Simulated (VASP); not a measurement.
# ZrHg3 (Pm-3m) in VASP: notebook

The runs below take ZrHg3 through single point, with PBEsol+D4.

Everything below comes from runs of VASP 6.6.1. Logs are shortened: lines on timing, memory, paths and dates and some standing lists are left out, and cuts for length are marked.

## 1. Starting point

Symmetry: Pm-3m, No. 221, cubic system. Conventional cell: a = 4.365 Å, b = 4.365 Å, c = 4.365 Å, α = 90.00°, β = 90.00°, γ = 90.00°. Around Zr (site symmetry m-3m) lie 12 Hg at 3.09 Å. Hg (site symmetry 4/mmm) has 4 Zr at 3.09 Å and 8 Hg at 3.09 Å as nearest neighbours.

## 2. Single point, PBEsol+D4

Contents of INCAR:

```
PREC = Accurate ; ENCUT = 520
EDIFF = 1E-6 ; ISMEAR = -1
SIGMA = 0.1 ; LREAL = F
LASPH = T ; NELM = 60
ALGO = Normal ; ISIF = 2
LWAVE = F ; LCHARG = T
GGA = PS ; IVDW = 13
LELF = T ; LVHAR = T
NBANDS = 32
```

Contents of KPOINTS:

```
Automatic mesh
0
Gamma
  5 5 5
```

Contents of POSCAR:

```
ZrHg3
1.0
    4.3652000000      0.0000000000      0.0000000000
    0.0000000000      4.3652000000      0.0000000000
    0.0000000000      0.0000000000      4.3652000000
Zr Hg
1 3
Direct
    0.0000000000      0.0000000000      0.0000000000
    0.0000000000      0.5000000000      0.5000000000
    0.5000000000      0.0000000000      0.5000000000
    0.5000000000      0.5000000000      0.0000000000
```

Potentials or basis: VASP PAW PBE potentials, release 64 (Zr_sv, Hg).

Command:

```
cat potpaw_PBE.64/Zr_sv/POTCAR potpaw_PBE.64/Hg/POTCAR > POTCAR
mpirun -np 1 vasp_std > vasp.out
```

OUTCAR:

```text
PREC = Accurate
   ENCUT = 520
   EDIFF = 1E-6
   ISMEAR = -1
   LREAL = F
   LASPH = T
   NELM = 60
   ISIF = 2
   GGA = PS
   IVDW = 13

 ion  position               nearest neighbor table
   1  0.000  0.000  0.000-   2 3.09   3 3.09   4 3.09   2 3.09   3 3.09   2 3.09   4 3.09   2 3.09
                             3 3.09   4 3.09   3 3.09   4 3.09
   2  0.000  0.500  0.500-   1 3.09   3 3.09   4 3.09   1 3.09   4 3.09   1 3.09   3 3.09   1 3.09
                             3 3.09   4 3.09   4 3.09   3 3.09
   3  0.500  0.000  0.500-   1 3.09   2 3.09   4 3.09   1 3.09   4 3.09   2 3.09   4 3.09   4 3.09
                             1 3.09   2 3.09   1 3.09   2 3.09
   4  0.500  0.500  0.000-   1 3.09   2 3.09   3 3.09   2 3.09   3 3.09   1 3.09   3 3.09   3 3.09
                             1 3.09   2 3.09   2 3.09   1 3.09

  LATTYP: Found a simple cubic cell.
 ALAT       =     4.3652000000

  Lattice vectors:

 A1 = (   4.3652000000,   0.0000000000,   0.0000000000)
 A2 = (   0.0000000000,   4.3652000000,   0.0000000000)
 A3 = (   0.0000000000,   0.0000000000,   4.3652000000)

Analysis of symmetry for initial positions (statically):
=====================================================================
 Subroutine PRICEL returns:
 Original cell was already a primitive cell.

 Routine SETGRP: Setting up the symmetry group for a
 simple cubic supercell.

 Subroutine GETGRP returns: Found 48 space group operations
 (whereof 48 operations were pure point group operations)
 out of a pool of 48 trial point group operations.

The static configuration has the point symmetry O_h .

Analysis of symmetry for dynamics (positions and initial velocities):
=====================================================================
 Subroutine PRICEL returns:
 Original cell was already a primitive cell.

 Routine SETGRP: Setting up the symmetry group for a
 simple cubic supercell.

 Subroutine GETGRP returns: Found 48 space group operations
 (whereof 48 operations were pure point group operations)
 out of a pool of 48 trial point group operations.

The dynamic configuration has the point symmetry O_h .

 Subroutine INISYM returns: Found 48 space group operations
 (whereof 48 operations are pure point group operations),
 and found     1 'primitive' translations

----------------------------------------------------------------------------------------

                                     Primitive cell

  volume of cell :      83.1788

  direct lattice vectors                    reciprocal lattice vectors
     4.365200000  0.000000000  0.000000000     0.229084578  0.000000000  0.000000000
     0.000000000  4.365200000  0.000000000     0.000000000  0.229084578  0.000000000
     0.000000000  0.000000000  4.365200000     0.000000000  0.000000000  0.229084578

  length of vectors
     4.365200000  4.365200000  4.365200000     0.229084578  0.229084578  0.229084578

  position of ions in fractional coordinates (direct lattice)
     0.000000000  0.000000000  0.000000000
     0.000000000  0.500000000  0.500000000
     0.500000000  0.000000000  0.500000000
     0.500000000  0.500000000  0.000000000

  ion indices of the primitive-cell ions
   primitive index   ion index
                 1           1
                 2           2
                 3           3
                 4           4

----------------------------------------------------------------------------------------

 KPOINTS: Automatic mesh

Automatic generation of k-mesh.
 Grid dimensions read from file:
 generate k-points for:    5    5    5

 Generating k-lattice:

  Cartesian coordinates                     Fractional coordinates (reciprocal lattice)
     0.045816916  0.000000000  0.000000000     0.200000000  0.000000000  0.000000000
     0.000000000  0.045816916  0.000000000     0.000000000  0.200000000  0.000000000
     0.000000000  0.000000000  0.045816916     0.000000000  0.000000000  0.200000000

  Length of vectors
     0.045816916  0.045816916  0.045816916

  Shift w.r.t. Gamma in fractional coordinates (k-lattice)
     0.000000000  0.000000000  0.000000000

 Subroutine IBZKPT returns following result:
 ===========================================

 Found     10 irreducible k-points:

 Following reciprocal coordinates:
            Coordinates               Weight
  0.000000  0.000000  0.000000      1.000000
  0.200000  0.000000  0.000000      6.000000
  0.400000  0.000000  0.000000      6.000000
  0.200000  0.200000  0.000000     12.000000
  0.400000  0.200000  0.000000     24.000000
  0.400000  0.400000  0.000000     12.000000
  0.200000  0.200000  0.200000      8.000000
  0.400000  0.200000  0.200000     24.000000
  0.400000  0.400000  0.200000     24.000000
  0.400000  0.400000  0.400000      8.000000
   k-points           NKPTS =     10   k-points in BZ     NKDIM =     10   number of bands    NBANDS=     32
   number of dos      NEDOS =    301   number of ions     NIONS =      4
   total plane-waves  NPLWV =  32768
   dimension x,y,z NGX =    32 NGY =   32 NGZ =   32
   dimension x,y,z NGXF=    64 NGYF=   64 NGZF=   64
   ions per type =               1   3
   NGX,Y,Z   is equivalent  to a cutoff of  12.19, 12.19, 12.19 a.u.
   NGXF,Y,Z  is equivalent  to a cutoff of  24.37, 24.37, 24.37 a.u.
 SYSTEM =  unknown system
   PREC   = accura    normal or accurate (medium, high low for compatibility)
   ISTART =      0    job   : 0-new  1-cont  2-samecut
   ICHARG =      2    charge: 1-file 2-atom 10-const
   ISPIN  =      1    spin polarized calculation?
   LNONCOLLINEAR =      F non collinear calculations
   LSORBIT =      F    spin-orbit coupling
   LASPH  =      T    aspherical Exc in radial PAW
   ENCUT  =  520.0 eV  38.22 Ry    6.18 a.u.   8.12  8.12  8.12*2*pi/ulx,y,z
   NELM   =     60;   NELMIN=  2; NELMDL= -5     # of ELM steps
   EDIFF  = 0.1E-05   stopping-criterion for ELM
   LREAL  =      F    real-space projection
   EDIFFG = 0.1E-04   stopping-criterion for IOM
   NSW    =      0    number of steps for IOM
   IBRION =     -1    ionic relax: 0-MD 1-quasi-New 2-CG
   NFREE  =      0    steps in history (QN), initial steepest desc. (CG)
   ISIF   =      2    stress and relaxation
   ISYM   =      2    0-nonsym 1-usesym 2-fastsym
   POTIM  = 0.5000    time-step for ionic-motion
   TEBEG  =    0.0;   TEEND  =   0.0 temperature during run
   PSTRESS=    0.0 pullay stress
   NELECT =      48.0000    total number of electrons
   NUPDOWN=      -1.0000    fix difference up-down
   EMIN   =  10.00;   EMAX   =-10.00  energy-range for DOS
   EFERMI =   0.00;   METHOD = LEGACY
   ISMEAR =    -1;   SIGMA  =   0.10  broadening in eV -4-tet -1-fermi 0-gaus
   EFERMI_NEDOS =   21; number of points for ismear=-14 and -15
   IALGO  =     38    algorithm
   IMIX   =      4    mixing-type and parameters
     AMIX     =   0.40;   BMIX     =  1.00
     AMIX_MAG =   1.60;   BMIX_MAG =  1.00
  volume/ion in A,a.u.               =      20.79       140.33
  Fermi-wavevector in a.u.,A,eV,Ry     =   1.362964  2.575629 25.275152  1.857671
  Thomas-Fermi vector in A             =   2.489408
   LORBIT       =      0    0 simple, 1 ext, 2 COOP (PROOUT), +10 PAW based schemes
   GGA     = PS    functional components
   LHFCALC =     F    Hartree Fock is set to
   AEXX    =    0.0000 exact exchange contribution
   IVDW    =    13    specifies the selected vdW correction
   LEPSILON=     F    determine dielectric tensor
   LRPA    =     F    only Hartree local field effects (RPA)
 non-spin polarized calculation
  energy-cutoff  :      520.00
  volume of cell :       83.18
 maximum number of plane-waves:      2257
   NGX = 17   NGY = 17   NGZ = 17

 number of electron      47.9999988 magnetization

 Free energy of the ion-electron system (eV)
  ---------------------------------------------------
  ext. energy  EPLUGINS =         0.00000000
  ---------------------------------------------------
  free energy    TOTEN  =       -11.53532771 eV

  energy without entropy =      -11.41223715  energy(sigma->0) =      -11.47378243

 E-fermi :   5.3382     XC(G=0): -11.7804

 val. band max:        5.3118924327   @ k =   0.2000   0.2000   0.0000
 cond. band min:       5.3547030631   @ k =   0.2000   0.2000   0.0000
 fundamental gap:      0.0428106304
 Fermi energy:         5.3381670887

 k-point     1 :       0.0000    0.0000    0.0000
  band No.  band energies     occupation
      1     -43.8813      2.00000
      2     -21.9253      2.00000
      3     -21.9253      2.00000
      4     -21.9253      2.00000
      5      -4.2467      2.00000
      6      -3.0823      2.00000
[... 24 lines left out ...]
     31      11.5899      0.00000
     32      12.1052      0.00000

 k-point     2 :       0.2000    0.0000    0.0000
  band No.  band energies     occupation
      1     -43.8810      2.00000
      2     -21.9367      2.00000
      3     -21.9261      2.00000
      4     -21.9261      2.00000
      5      -3.8745      2.00000
      6      -2.9128      2.00000
[... 24 lines left out ...]
     31      12.3943      0.00000
     32      12.3943      0.00000

 k-point     3 :       0.4000    0.0000    0.0000
  band No.  band energies     occupation
      1     -43.8804      2.00000
      2     -21.9550      2.00000
      3     -21.9274      2.00000
      4     -21.9274      2.00000
      5      -3.0771      2.00000
      6      -2.7452      2.00000
[... 24 lines left out ...]
     31      11.3553      0.00000
     32      11.3553      0.00000

 k-point     4 :       0.2000    0.2000    0.0000
  band No.  band energies     occupation
      1     -43.8807      2.00000
      2     -21.9384      2.00000
      3     -21.9344      2.00000
      4     -21.9269      2.00000
      5      -3.5504      2.00000
      6      -2.7934      2.00000
[... 164 lines left out ...]
     31      11.9731      0.00000
     32      12.8810      0.00000

 k-point     9 :       0.4000    0.4000    0.2000
  band No.  band energies     occupation
      1     -43.8796      2.00000
      2     -21.9484      2.00000
      3     -21.9466      2.00000
      4     -21.9345      2.00000
      5      -2.9050      2.00000
      6      -2.6506      2.00000
[... 24 lines left out ...]
     31      10.5095      0.00000
     32      12.6524      0.00000

 k-point    10 :       0.4000    0.4000    0.4000
  band No.  band energies     occupation
      1     -43.8793      2.00000
      2     -21.9454      2.00000
      3     -21.9432      2.00000
      4     -21.9432      2.00000
      5      -3.0889      2.00000
      6      -2.9350      2.00000
[... 24 lines left out ...]
     31       9.5445      0.00000
     32      10.9068      0.00000

------------------------ aborting loop because EDIFF is reached ----------------------------------------

  DFT-D4 for vdW energy calculation

  Edisp (eV):   -1.00933

  FORCE on cell =-STRESS in cart. coord.  units (eV):
  Direction    XX          YY          ZZ          XY          YZ          ZX
  --------------------------------------------------------------------------------------
  -------------------------------------------------------------------------------------
  Total      -0.77164    -0.77164    -0.77164     0.00000     0.00000     0.00000
  in kB     -14.86316   -14.86316   -14.86316     0.00000     0.00000     0.00000
  external pressure =      -14.86 kB  Pullay stress =        0.00 kB

 VOLUME and BASIS-vectors are now :
 -----------------------------------------------------------------------------
  energy-cutoff  :      520.00
  volume of cell :       83.18
      direct lattice vectors                 reciprocal lattice vectors
     4.365200000  0.000000000  0.000000000     0.229084578  0.000000000  0.000000000
     0.000000000  4.365200000  0.000000000     0.000000000  0.229084578  0.000000000
     0.000000000  0.000000000  4.365200000     0.000000000  0.000000000  0.229084578

 POSITION                                       TOTAL-FORCE (eV/Angst)
 -----------------------------------------------------------------------------------
      0.00000      0.00000      0.00000         0.000000      0.000000      0.000000
      0.00000      2.18260      2.18260         0.000000      0.000000      0.000000
      2.18260      0.00000      2.18260         0.000000      0.000000      0.000000
      2.18260      2.18260      0.00000         0.000000      0.000000      0.000000
 -----------------------------------------------------------------------------------
    total drift:                                0.000000     -0.000000     -0.000000

  FREE ENERGIE OF THE ION-ELECTRON SYSTEM (eV)
  ---------------------------------------------------
  free  energy   TOTEN  =       -12.5446611665 eV

  energy  without entropy=      -12.4215706084  energy(sigma->0) =      -12.48311589
```

Wall time 17 s (1 thread of AMD EPYC 7R13 (Zen 3), shared host); peak memory 0.15 GiB.

What came out:

```
Free energy                : -12.5447 eV
Pressure                   : -1.5 GPa
Band gap on the k mesh     : none (metal or under the smearing width)
Dispersion energy per atom : -0.252 eV
```

Caveat: the PAW data sets were made with another functional, which shifts forces and pressure a little; pairwise dispersion overbinds metals, which lowers pressure and volume. Spin-orbit coupling is left out, which matters for the levels of Hg.

## 3. Single point, PBEsol+D4

This run uses another cell than the first one, of 21.35 Å³/atom, 1.027 times its volume.

Contents of INCAR:

```
PREC = Accurate
ENCUT = 520
EDIFF = 1E-6
ISMEAR = -1
SIGMA = 0.1
LREAL = F
LASPH = T
NELM = 60
ALGO = Normal
ISIF = 2
LWAVE = F
LCHARG = T
GGA = PS
IVDW = 13
LELF = T
LVHAR = T
NBANDS = 32
```

Contents of KPOINTS:

```
regular mesh
0
Gamma
  5 5 5
```

Contents of POSCAR:

```
ZrHg3
1.0
    4.4036618937      0.0000000000      0.0000000000
    0.0000000000      4.4036618937      0.0000000000
    0.0000000000      0.0000000000      4.4036618937
Zr Hg
1 3
Direct
    0.0000000000      0.0000000000      0.0000000000
    0.0000000000      0.5000000000      0.5000000000
    0.5000000000      0.0000000000      0.5000000000
    0.5000000000      0.5000000000      0.0000000000
```

Potentials or basis: VASP PAW PBE potentials, release 64 (Zr_sv, Hg).

Command:

```
cat potpaw_PBE.64/Zr_sv/POTCAR potpaw_PBE.64/Hg/POTCAR > POTCAR
mpirun -np 1 vasp_std > vasp.out
```

Wall time 23 s (1 thread of AMD EPYC 7R13 (Zen 3), shared host); peak memory 0.18 GiB.

The run converged. Its results:

- Free energy: -12.5080 eV
- Pressure: -4.0 GPa
- Band gap on the k mesh: none (metal or under the smearing width)
- Dispersion energy per atom: -0.246 eV

Levels at points of the mesh, in eV from the Fermi level:
```
           k point  band 21  band 22  band 23  band 24  band 25  band 26  band 27  band 28
(0.00, 0.00, 0.00)    -0.98    -0.98     0.06     0.06     0.06     2.07     2.07     2.07
```

Caveat: the PAW data sets were made with another functional, which shifts forces and pressure a little; pairwise dispersion overbinds metals, which lowers pressure and volume. Spin-orbit coupling is left out, which matters for the levels of Hg.

(Continued in part 2 of 2.)
